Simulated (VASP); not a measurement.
# HfO2 (Fm-3m) under a change of volume

How do the elastic response and the band edges of HfO2 follow a change of volume?

Program: VASP 6.6.1. Level of theory: PBEsol; plane waves and PAW (Hf_sv_GW, O), in the first sound run; inputs show where later runs differ. Results are calculated unless marked as measured.

Most raw output is cut from this account.

### Step 1. Starting point

The structure is cubic, space group Fm-3m (No. 225). Conventional cell: a = 5.115 Å, b = 5.115 Å, c = 5.115 Å, α = 90.00°, β = 90.00°, γ = 90.00°. Hf has 8 O at 2.21 Å nearest. Nearest to O lie 4 Hf at 2.21 Å. Farther neighbours and most contacts between anions are not listed.

Coordinates:

```
Hf O
1.0
     0.00000    2.55750    2.55750
     2.55750    0.00000    2.55750
     2.55750    2.55750    0.00000
Hf O
1 2
Cartesian
  0.0000 0.0000 0.0000
  1.2788 1.2788 1.2788
  3.8363 3.8363 3.8363
```

### Step 2. Relax the crystal, PBEsol

The series starts from the cell that this level prefers, so that zero strain is near zero stress.

This step took 2 runs in a row; the last is shown.

Level: PBEsol; plane waves and PAW (Hf_sv_GW, O).

File INCAR:

```
SYSTEM = HfO2
PREC = Accurate
ENCUT = 600
EDIFF = 1E-07
NELM = 120
ISMEAR = 0
SIGMA = 0.02
LREAL = .FALSE.
ALGO = Normal
GGA = PS
NBANDS = 18
LASPH = .TRUE.
LORBIT = 11
LWAVE = .FALSE.
LCHARG = .FALSE.
KPAR = 16
IBRION = 2
NSW = 40
ISIF = 3
EDIFFG = -0.005
POTIM = 0.4
```

File POSCAR:

```
HfO2
1.0
    0.0000000000      2.5186470720      2.5186470720
    2.5186470720      0.0000000000      2.5186470720
    2.5186470720      2.5186470720      0.0000000000
Hf O
1 2
Direct
    0.0000000000      0.0000000000      0.0000000000
    0.2500000000      0.2500000000      0.2500000000
    0.7500000000      0.7500000000      0.7500000000
```

File KPOINTS:

```
Automatic mesh
0
Gamma
10 10 10
0 0 0
```

PAW data sets: Hf_sv_GW and O (PBE family, release 64).

Command:

```sh
> mpirun -np 16 vasp_std
```

Elapsed: 16 s, on 16 MPI ranks of AMD EPYC 7R43, shared host; peak memory 2.8 GiB; 3.8 min of CPU time.

This run gave:

- energy(sigma→0) of the program: -34.3489 eV
- stress, compression positive: xx, yy, zz 0.05, 0.05, 0.05 GPa
- volume: 31.954 Å³
- ionic steps: 1

### Step 3. Relax at fixed volume, PBEsol

One member in full: the volume is scaled by 0.94, and shape and atoms relax at that volume.

Level: PBEsol; plane waves and PAW (Hf_sv_GW, O).

INCAR: that of step 2 with these lines changed.

```diff
@@ -15,7 +15,7 @@
 LCHARG = .FALSE.
-KPAR = 16
+KPAR = 4
 IBRION = 2
 NSW = 40
-ISIF = 3
-EDIFFG = -0.005
+ISIF = 4
+EDIFFG = -0.004
 POTIM = 0.4
```

File POSCAR:

```
HfO2
1.0
    0.0000000000      2.4672316845      2.4672316845
    2.4672316845      0.0000000000      2.4672316845
    2.4672316845      2.4672316845      0.0000000000
Hf O
1 2
Direct
    0.0000000000      0.0000000000      0.0000000000
    0.2500000000      0.2500000000      0.2500000000
    0.7500000000      0.7500000000      0.7500000000
```

KPOINTS is that of step 2.

Command:

```sh
> mpirun -np 4 vasp_std
```

The job ended after 28 s (4 MPI ranks; peak memory 0.59 GiB; 100 s of CPU time).

This run gave:

| Property | Result |
| --- | --- |
| energy(sigma→0) of the program | -34.2329 eV |
| stress, compression positive | xx, yy, zz 19.41, 19.41, 19.41 GPa |
| ionic steps | 1 |

### Step 4. Dielectric response, PBEsol

Linear response gives the dielectric tensors, Born charges and zone-centre modes.

Level: PBEsol; plane waves and PAW (Hf_sv_GW, O).

File INCAR:

```
SYSTEM = HfO2
PREC = Accurate
ENCUT = 600
EDIFF = 1E-08
NELM = 120
ISMEAR = 0
SIGMA = 0.02
LREAL = .FALSE.
ALGO = Normal
GGA = PS
NBANDS = 18
LASPH = .TRUE.
LWAVE = .FALSE.
LCHARG = .FALSE.
KPAR = 4
LEPSILON = .TRUE.
IBRION = 8
NSW = 1
```

POSCAR is that of step 3.

File KPOINTS:

```
Automatic mesh
0
Gamma
8 8 8
0 0 0
```

Command:

```sh
> mpirun -np 4 vasp_std
```

Wall time 6.1 min (4 MPI ranks); peak memory 1.3 GiB; 23 min of CPU time.

Read from the output:

| Item | Value |
| --- | --- |
| ε∞, diagonal | 5.29, 5.29, 5.29 |

### Step 5. Gap at another level, r2SCAN

The gap is read on the mesh at a level that opens it further.

Level: r2SCAN; plane waves and PAW (Hf_sv_GW, O).

File INCAR:

```
SYSTEM = HfO2
PREC = Accurate
ENCUT = 600
EDIFF = 1E-06
NELM = 100
ISMEAR = 0
SIGMA = 0.02
LREAL = .FALSE.
ALGO = Normal
METAGGA = R2SCAN
LASPH = .TRUE.
NBANDS = 16
LWAVE = .FALSE.
LCHARG = .FALSE.
KPAR = 4
```

POSCAR is that of step 4.

KPOINTS is that of step 4.

Command:

```sh
> mpirun -np 4 vasp_std
```

Run time: 60 s. Hardware: 4 MPI ranks; peak memory 0.55 GiB.

This run gave:

- energy(sigma→0) of the program: -71.0795 eV
- stress, compression positive: xx, yy, zz 22.14, 22.14, 22.14 GPa

The run ends at a pressure of 22.14 GPa.

### Step 6. Gap at another level, TB-mBJ

Level: TB-mBJ; plane waves and PAW (Hf_sv_GW, O).

TB-mBJ has no energy functional, so the total energy, stress and pressure in this output mean nothing.

INCAR: that of step 5 with these lines changed.

```diff
@@ -4,3 +4,3 @@
 EDIFF = 1E-06
-NELM = 100
+NELM = 150
 ISMEAR = 0
@@ -9,3 +9,3 @@
 ALGO = Normal
-METAGGA = R2SCAN
+METAGGA = MBJ
 LASPH = .TRUE.
```

POSCAR is that of step 5.

KPOINTS is that of step 5.

Command:

```sh
> mpirun -np 4 vasp_std
```

Run time: 79 s. Hardware: 4 MPI ranks; peak memory 0.58 GiB; 5.1 min of CPU time.

### Step 7. Gap at another level, HSE06

Level: HSE06; plane waves and PAW (Hf_sv_GW, O).

File INCAR:

```
SYSTEM = HfO2
PREC = Accurate
ENCUT = 600
EDIFF = 1E-05
NELM = 100
ISMEAR = 0
SIGMA = 0.02
LREAL = .FALSE.
ALGO = Normal
LHFCALC = .TRUE.
AEXX = 0.25
GGA = PE
HFSCREEN = 0.2
LASPH = .TRUE.
NBANDS = 16
PRECFOCK = Fast
LWAVE = .FALSE.
LCHARG = .FALSE.
KPAR = 4
```

POSCAR is that of step 6.

File KPOINTS:

```
Automatic mesh
0
Gamma
5 5 5
0 0 0
```

Command:

```sh
> mpirun -np 4 vasp_std
```

The job ended after 4.3 min (4 MPI ranks; peak memory 0.91 GiB).

This run gave:

* energy(sigma→0) of the program: -38.9510 eV

### Step 8. All members

Hybrid runs start from orbitals of a short PBEsol run, not shown.

The other members went through these steps as far as the tables show, with the same cutoff and, step by step, the same mesh; 38 runs are not shown. The session took 6.5 core hours (wall time by ranks) on a shared machine.

The dielectric columns come from linear-response runs at PBEsol, run where the gap exceeds a picked 1.2 eV, on a mesh of 8×8×8.

```
volume over the relaxed volume  volume (Å³/atom)  pressure (GPa)  energy above the unstrained row (meV/atom)  gap on the mesh, PBEsol (eV)  ε∞ (mean)  static ε (mean)  largest Born charge, mean of the diagonal (e)  lowest optical mode (cm⁻¹)  highest mode without LO–TO splitting (cm⁻¹)
                         0.940            10.012          19.410                                      38.653                         3.847      5.292           24.886                                          5.593                     310.666                                      644.092
                         0.960            10.225          12.257                                      17.047                         3.796      5.297           27.320                                          5.580                     289.319                                      624.044
                         0.980            10.438           5.830                                       4.476                         3.747      5.305           30.329                                          5.569                     267.796                                      604.276
                             1            10.652           0.053                                       0.000                         3.697      5.316           34.072                                          5.560                     246.552                                      585.635
                         1.020            10.864          -5.144                                       2.839                         3.649      5.329           39.112                                          5.551                     225.405                                      568.188
                         1.040            11.078          -9.813                                      12.253                         3.601      5.345           45.666                                          5.544                     203.935                                      551.171
                         1.060            11.291         -14.015                                      27.559                         3.553      5.364           54.928                                          5.538                     181.491                                      534.538
```

A cubic of the pressure in ln(V/V₀) through all rows has the slope −B at V₀: B = 274 GPa, and its curvature gives B′ = 4.3.

Gaps at r2SCAN, read on its mesh alone:

```
volume over the relaxed volume  gap (eV)
                         0.940     4.508
                         0.960     4.450
                         0.980     4.391
                             1     4.334
                         1.020     4.277
                         1.040     4.221
                         1.060     4.165
```

Gaps at TB-mBJ, read on its mesh alone:

```
volume over the relaxed volume  gap (eV)
                         0.940     5.996
                         0.960     5.941
                         0.980     5.883
                             1     5.825
                         1.020     5.768
                         1.040     5.709
                         1.060     5.651
```

Gaps at HSE06, read on its mesh alone, with one row partly withheld:

```
volume over the relaxed volume  gap (eV)
                         0.940     5.961
                         0.960         ?
                         0.980     5.845
                             1     5.786
                         1.020     5.728
                         1.040     5.665
                         1.060     5.593
```

### Step 9. Fit and prediction

The quantity to fit is the gap at HSE06: 5.961, 5.845, 5.786, 5.728, 5.665, 5.593 eV in the rows shown.

A least-squares parabola through the 6 rows shown, with u the logarithm of the volume ratio: E = − 4.336 u² − 3.049 u + 5.788 (eV), r.m.s. residual 0.0022 eV.

For the withheld row, u = -0.04082, the fit gives 5.9050 eV.

### Step 10. The withheld row

The calculation gives 5.9034 eV, so the prediction is 0.0016 eV too high, within twice the residual of the fit.

### Step 11. Outcome

| Property | Result |
| --- | --- |
| bulk modulus | 274 GPa |
| gap of the unstrained cell, r2SCAN | 4.33 eV |
| gap of the unstrained cell, TB-mBJ | 5.83 eV |
| gap of the unstrained cell, HSE06 | 5.79 eV, about 0.3 eV too wide by its mesh |
| dE/d ln V of the gap, HSE06 | -3.05 eV |
| error of the predicted row | 1.6 meV |

**Reading.** The slope of the energy gives 0.51 GPa at the relaxed volume where the pressure column has 0.05 GPa, a mark of the finite basis. The electronic dielectric constant goes from 5.29 at 0.94 to 5.36 at 1.06 of the relaxed volume; d ln / d ln V = 0.11. The static dielectric constant goes from 24.9 at 0.94 to 54.9 at 1.06 of the relaxed volume; d ln / d ln V = 6.51. The highest mode without LO–TO splitting (cm⁻¹) goes from 644 at 0.94 to 535 at 1.06 of the relaxed volume; d ln / d ln V = -1.55; the highest mode need not be the same one at all volumes. The HSE06 mesh misses a band edge: at PBEsol it gives a gap 0.32 eV over that of the finer mesh, so the HSE06 gaps are likely too wide by about as much. The small cell hides instabilities at the zone boundary, such as that of this cubic phase. r2SCAN opens gaps somewhat over GGA but leaves them below measured values as a rule. TB-mBJ is a potential fitted for gaps; it has no energy functional, so its total energies and forces mean nothing, and its bands tend to come out too narrow. HSE06 ran on a coarser mesh than the semilocal levels. Temperature, zero-point motion and excitons are left out.

[Lines on the potential files, build, host, timing and source positions are cut from VASP's logs without a mark.]

[Logs are printed without paths, hosts, clocks, repeated set-up lines and the standing remarks that a program may print on its own settings, such as how far it seeks lower states.]

[Hosts, paths, dates, database ids (printed as entryN), source tags and the programs' standing remarks are cut or masked in the printed files.]

[In band tables of VASP the shares of atoms and orbitals are scaled to a sum of 1 inside the atoms' spheres.]
